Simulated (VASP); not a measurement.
# A VASP study of FeGe (PBE + D3 + U): structure first, properties next

How well does PBE + D3 + U reproduce what experiment finds for FeGe? The cell is relaxed first, and properties follow on it. The steps: full relaxation (PBE + D3 + U), second relaxation and density, ELF and potential (PBE + D3 + U). The start is a cell from a database of measured crystal structures.

Main program and level: VASP 6.6.1; PBE with D3, DFT+U (Fe d 6.2 eV), spin-polarised from a ferromagnetic start; plane waves and PAW (Ge_d, Fe).

**Measured values to reproduce.**

“Chiral magnetic excitations in FeGe films” (2016, arxiv:1608.03582) quotes from earlier work for FeGe, cubic B20 (bulk, quoted from earlier work, 290 K): lattice constant a (bulk cubic lattice constant) 4.701 Å [Literature value cited for bulk FeGe].

Report form: the programs' logs are mostly left out.

The database entry behind the starting cell differs from later determinations by our own check (about 0.2 % short), so it need not match the best structure at ambient conditions.

## (1) Starting point

Before any relaxation, the start is as follows. It takes space group P2_13 (No. 198, cubic). Conventional cell: a = 4.689 Å, b = 4.689 Å, c = 4.689 Å, α = 90.00°, β = 90.00°, γ = 90.00°. Ge has 7 Fe at 2.38 to 2.64 Å nearest. Nearest to Fe lie 7 Ge at 2.38 to 2.64 Å. Farther neighbours are not listed.

Structure file:

```xyz
8
Lattice="4.6890 0.0000 0.0000 0.0000 4.6890 0.0000 0.0000 0.0000 4.6890" Properties=species:S:1:pos:R:3 pbc="T T T"
Ge    0.7409    1.6036    3.0854
Ge    1.6036    3.0854    0.7409
Ge    3.0854    0.7409    1.6036
Ge    3.9481    3.9481    3.9481
Fe    4.0560    2.9775    1.7115
Fe    2.9775    1.7115    4.0560
Fe    1.7115    4.0560    2.9775
Fe    0.6330    0.6330    0.6330
```

## (2) Full relaxation (PBE + D3 + U)

Properties are meant for the cell that this level of theory prefers, so cell and atoms are relaxed first (ISIF = 3) until forces and stress are small; EDIFFG sets the threshold. PBE, the usual starting point, adds the gradient of the density. A dispersion term adds the long-range attraction that semilocal functionals lack. D3 makes the C6 coefficients depend on coordination; zero damping switches the term off at short range. A Hubbard U penalises fractional filling of the localised shell, which semilocal functionals favour.

INCAR reads:

```
SYSTEM = FeGe
PREC = Accurate
ENCUT = 410
EDIFF = 1E-06
NELM = 100
ISMEAR = -1
SIGMA = 0.05
LREAL = .FALSE.
ALGO = Normal
GGA = PE
IVDW = 11
NBANDS = 58
ISPIN = 2
MAGMOM = 0 0 0 0 3 3 3 3
LDAU = .TRUE.
LDAUTYPE = 2
LDAUL = -1 2
LDAUU = 0 6.2
LDAUJ = 0 0
LDAUPRINT = 1
LASPH = .TRUE.
LMAXMIX = 4
LORBIT = 11
LWAVE = .FALSE.
LCHARG = .FALSE.
KPAR = 4
IBRION = 2
NSW = 60
ISIF = 3
EDIFFG = -0.01
```

POSCAR reads:

```
FeGe
1.0
    4.6890000000      0.0000000000      0.0000000000
    0.0000000000      4.6890000000      0.0000000000
    0.0000000000      0.0000000000      4.6890000000
Ge Fe
4 4
Direct
    0.1580000000      0.3420000000      0.6580000000
    0.3420000000      0.6580000000      0.1580000000
    0.6580000000      0.1580000000      0.3420000000
    0.8420000000      0.8420000000      0.8420000000
    0.8650000000      0.6350000000      0.3650000000
    0.6350000000      0.3650000000      0.8650000000
    0.3650000000      0.8650000000      0.6350000000
    0.1350000000      0.1350000000      0.1350000000
```

KPOINTS reads:

```
Automatic mesh
0
Gamma
5 5 5
0 0 0
```

The projector-augmented-wave data sets are Ge_d and Fe (PBE family, release 64).

Run with:

```console
mpirun -np 4 vasp_std
```

Wall time 9.9 min (4 MPI ranks of Intel Xeon 6975P-C (Granite Rapids), shared host); peak memory 1.1 GiB; 39 min of CPU time.

The magnetic state follows from one typed start and may not be the lowest. The k-mesh is coarse for a metal. A U on the itinerant d states of such a compound is hard to justify; it moves the bands at the Fermi level and favours large moments. After so large a change of volume the plane waves of the start cell no longer fit, so the final stress carries a basis-set error. Dispersion corrections of this kind ignore metallic screening and tend to overbind metals. The run keeps the 12 symmetry operations of its start, so it cannot find a distortion of lower symmetry.

The steps of the relaxation (22 of 37):

| step | energy less that of the first step (eV) | largest force (eV/Å) | pressure (GPa) | volume (Å³) |
| --- | --- | --- | --- | --- |
| 1 | 0.0000 | 0.6099 | 14.65 | 103.10 |
| 3 | -1.9117 | 0.3821 | -1.53 | 133.44 |
| 4 | -1.2036 | 0.3991 | 0.00 | 130.36 |
| 6 | -1.5978 | 2.5948 | 153.31 | 132.19 |
| 8 | -1.9119 | 0.3415 | 0.76 | 133.15 |
| 10 | -1.9120 | 0.3592 | -0.06 | 133.23 |
| 11 | -1.9120 | 0.3547 | 0.15 | 133.21 |
| 13 | -1.9126 | 0.3534 | 0.06 | 133.21 |
| 15 | -1.9151 | 0.3465 | 0.00 | 133.23 |
| 16 | -1.9185 | 0.3381 | -0.01 | 133.26 |
| 18 | -1.9366 | 0.2871 | -0.23 | 133.42 |
| 20 | -1.9780 | 0.1040 | -1.81 | 134.07 |
| 22 | -1.9793 | 0.0975 | -1.34 | 133.98 |
| 23 | -1.9800 | 0.0924 | -0.95 | 133.92 |
| 25 | -1.9807 | 0.0789 | 0.09 | 133.81 |
| 27 | -1.9813 | 0.0662 | 0.68 | 133.78 |
| 28 | -1.9826 | 0.0380 | 1.67 | 133.75 |
| 30 | -1.9829 | 0.0345 | 2.64 | 133.73 |
| 32 | -1.9833 | 0.0295 | 2.30 | 133.75 |
| 34 | -1.9842 | 0.0119 | 1.02 | 133.82 |
| 35 | -1.9846 | 0.0068 | -0.24 | 133.91 |
| 37 | -1.9846 | 0.0035 | 0.06 | 133.89 |

| conventional cell, symmetrised | before | after | change |
| --- | --- | --- | --- |
| a (Å) | 4.689 | 5.116 | +9.1 % |
| b (Å) | 4.689 | 5.116 | +9.1 % |
| c (Å) | 4.689 | 5.116 | +9.1 % |
| volume (Å³/atom) | 12.89 | 16.74 | +29.9 % |

The atoms that moved most (Å, as changes of fractional coordinates times the final cell):

| atom | dx | dy | dz | length |
| --- | --- | --- | --- | --- |
| Fe8 | 0.060 | 0.060 | 0.060 | 0.104 |
| Fe5 | -0.060 | 0.060 | -0.060 | 0.104 |
| Fe6 | 0.060 | -0.060 | -0.060 | 0.104 |
| Fe7 | -0.060 | -0.060 | 0.060 | 0.104 |
| Ge4 | 0.037 | 0.037 | 0.037 | 0.064 |
| Ge1 | -0.037 | 0.037 | -0.037 | 0.064 |
| Ge2 | 0.037 | -0.037 | -0.037 | 0.064 |
| Ge3 | -0.037 | -0.037 | 0.037 | 0.064 |

The relaxed structure:

```
Ge Fe
1.0
     5.11589    0.00000    0.00000
     0.00000    5.11589    0.00000
     0.00000    0.00000    5.11589
Ge Fe
4 4
Direct
  0.15083 0.34917 0.65083
  0.34917 0.65083 0.15083
  0.65083 0.15083 0.34917
  0.84917 0.84917 0.84917
  0.85324 0.64676 0.35324
  0.64676 0.35324 0.85324
  0.35324 0.85324 0.64676
  0.14676 0.14676 0.14676
```

This step gave:

```
electrons                                         : 88
bands                                             : 58
irreducible k-points                              : 11
symmetry operations                               : 12
free energy (TOTEN)                               : -36.87 eV
energy at zero smearing                           : -36.85 eV
Fermi energy                                      : 6.186 eV
pressure                                          : 0.05978 GPa
moment of the cell, from the last line of the log : 13.21 μB
metallic                                          : yes
SCF cycles over all ionic steps                   : 278
```

Spin moment in the PAW sphere by atom:

| atom | spin moment in the PAW sphere (μB) |
| --- | --- |
| Ge1 | -0.09 |
| Ge2 | -0.09 |
| Ge3 | -0.09 |
| Ge4 | -0.09 |
| Fe5 | 3.50 |
| Fe6 | 3.50 |
| Fe7 | 3.50 |
| Fe8 | 3.50 |

It ends with a largest force of 0.003 eV/Å and a pressure of 0.06 GPa. The volume lies +29.9 % from that of the database's start. That is far more than a functional's usual error.

## (3) Second relaxation

A relaxation keeps the plane waves of the cell it began with, so it is repeated from the new cell, on a basis made for it.

INCAR is that of step 2.

POSCAR reads:

```
FeGe
1.0
    5.1158878280      0.0000000000      0.0000000000
    0.0000000000      5.1158878280      0.0000000000
    0.0000000000      0.0000000000      5.1158878280
Ge Fe
4 4
Direct
    0.1508306556      0.3491693444      0.6508306556
    0.3491693444      0.6508306556      0.1508306556
    0.6508306556      0.1508306556      0.3491693444
    0.8491693444      0.8491693444      0.8491693444
    0.8532422822      0.6467577178      0.3532422822
    0.6467577178      0.3532422822      0.8532422822
    0.3532422822      0.8532422822      0.6467577178
    0.1467577178      0.1467577178      0.1467577178
```

KPOINTS is that of step 2.

Run with:

```console
mpirun -np 4 vasp_std
```

Wall time 10 min (4 MPI ranks); peak memory 1.3 GiB; 42 min of CPU time.

The steps of the relaxation:

| step | energy less that of the first step (eV) | largest force (eV/Å) |
| --- | --- | --- |
| 1 | 0.0000 | 0.3206 |
| 2 | 0.4586 | 0.2106 |
| 3 | -1.3556 | 0.0496 |
| 4 | -1.3667 | 0.0338 |
| 5 | -1.3745 | 0.0149 |
| 6 | -1.3746 | 0.0131 |
| 7 | -1.4621 | 0.6709 |
| 8 | -2.0772 | 0.0189 |
| 9 | -2.0775 | 0.0125 |
| 10 | -2.0778 | 0.0051 |
| 11 | -2.0779 | 0.0036 |
| 12 | -2.0779 | 0.0028 |
| 13 | -2.0779 | 0.0025 |
| 14 | -2.0779 | 0.0023 |

Numbers from this step:

```yaml
free_energy_toten: -37.02 eV
energy_at_zero_smearing: -36.99 eV
fermi_energy: 6.181 eV
pressure: 0.07751 GPa
scf_cycles_over_all_ionic_steps: 286
```

It ends with a largest force of 0.002 eV/Å and a pressure of 0.08 GPa. The volume moved by under 0.01 %, so the volume is settled.

## (4) Density, ELF and potential (PBE + D3 + U)

A single point on the relaxed cell gives a clean self-consistent state, with density, ELF and potential written out.

INCAR: that of step 3 with these lines changed.

```diff
@@ -24,7 +24,5 @@
 LWAVE = .FALSE.
-LCHARG = .FALSE.
-KPAR = 4
-IBRION = 2
-NSW = 60
-ISIF = 3
-EDIFFG = -0.01
+LCHARG = .TRUE.
+ISIF = 2
+LELF = .TRUE.
+LVHAR = .TRUE.
```

POSCAR reads:

```
FeGe
1.0
    5.1158574894      0.0000000000      0.0000000000
    0.0000000000      5.1158574894      0.0000000000
    0.0000000000      0.0000000000      5.1158574894
Ge Fe
4 4
Direct
    0.1507980337      0.3492019663      0.6507980337
    0.3492019663      0.6507980337      0.1507980337
    0.6507980337      0.1507980337      0.3492019663
    0.8492019663      0.8492019663      0.8492019663
    0.8532391411      0.6467608589      0.3532391411
    0.6467608589      0.3532391411      0.8532391411
    0.3532391411      0.8532391411      0.6467608589
    0.1467608589      0.1467608589      0.1467608589
```

KPOINTS is that of step 3.

Run with:

```console
mpirun -np 4 vasp_std
```

Wall time 3.4 min (4 MPI ranks); peak memory 0.71 GiB.

EDIFF was not reached within NELM cycles, so the run counts as unconverged.

At the end rms(c) stands at 3e-02, with no steady fall over the second half of the cycles shown.

## (5) Summary of results

| Item | Value |
| --- | --- |
| relaxed volume | 16.74 Å³/atom |
| relaxed conventional cell a, b, c | 5.116, 5.116, 5.116 Å |
| space group after relaxing, within 0.02 Å | P2_13 (No. 198) |

What this shows: With PBE + D3 + U, FeGe relaxes to 16.74 Å³/atom in space group P2_13. Against the listed cell the volume lies +29.9 %. That is far more than a functional's usual error: the listed cell, the magnetic state or a missing interaction may be at fault. Not obtained: density, ELF and potential (PBE + D3 + U), because the run did not converge. Spin-orbit coupling is left out; it would split some degenerate bands. The k-sampling is coarse for a metal, so the Fermi level, moments, pressures and the shape of the cell carry errors. Only the typed magnetic starts were tried, so the magnetic ground state may differ and with it the other results. In such a metal, moments, volume and the states at the Fermi level hinge on the chosen U. No search among competing phases was made, and a listed structure need not be the one stable at ambient conditions. All values are for a static lattice at zero temperature.

Calculation against experiment:

```
              quantity  measured  PBE with D3, DFT+U
lattice constant a (Å)     4.701      5.116 (+8.8 %)
```

Measured values from arxiv:1608.03582 (2016).

How well it matches: The lattice constant a is off by +8.8 %. The magnetic state of these runs (an ordered one) need not be that of the sample, so the match is not graded. For lattice constants the calculation has a static lattice, without zero-point motion or thermal expansion (measured at up to 290 K).

[Lines on the potential files, build, host, timing and source positions are cut from VASP's logs without a mark.]

[Logs are printed without paths, hosts, clocks, repeated set-up lines and the standing remarks that a program may print on its own settings, such as how far it seeks lower states.]

[Hosts, paths, dates, database ids (printed as entryN), source tags and the programs' standing remarks are cut or masked in the printed files.]

[A measured line is paired with the nearest computed mode of its activity, which favours agreement.]

[In band tables of VASP the shares of atoms and orbitals are scaled to a sum of 1 inside the atoms' spheres.]
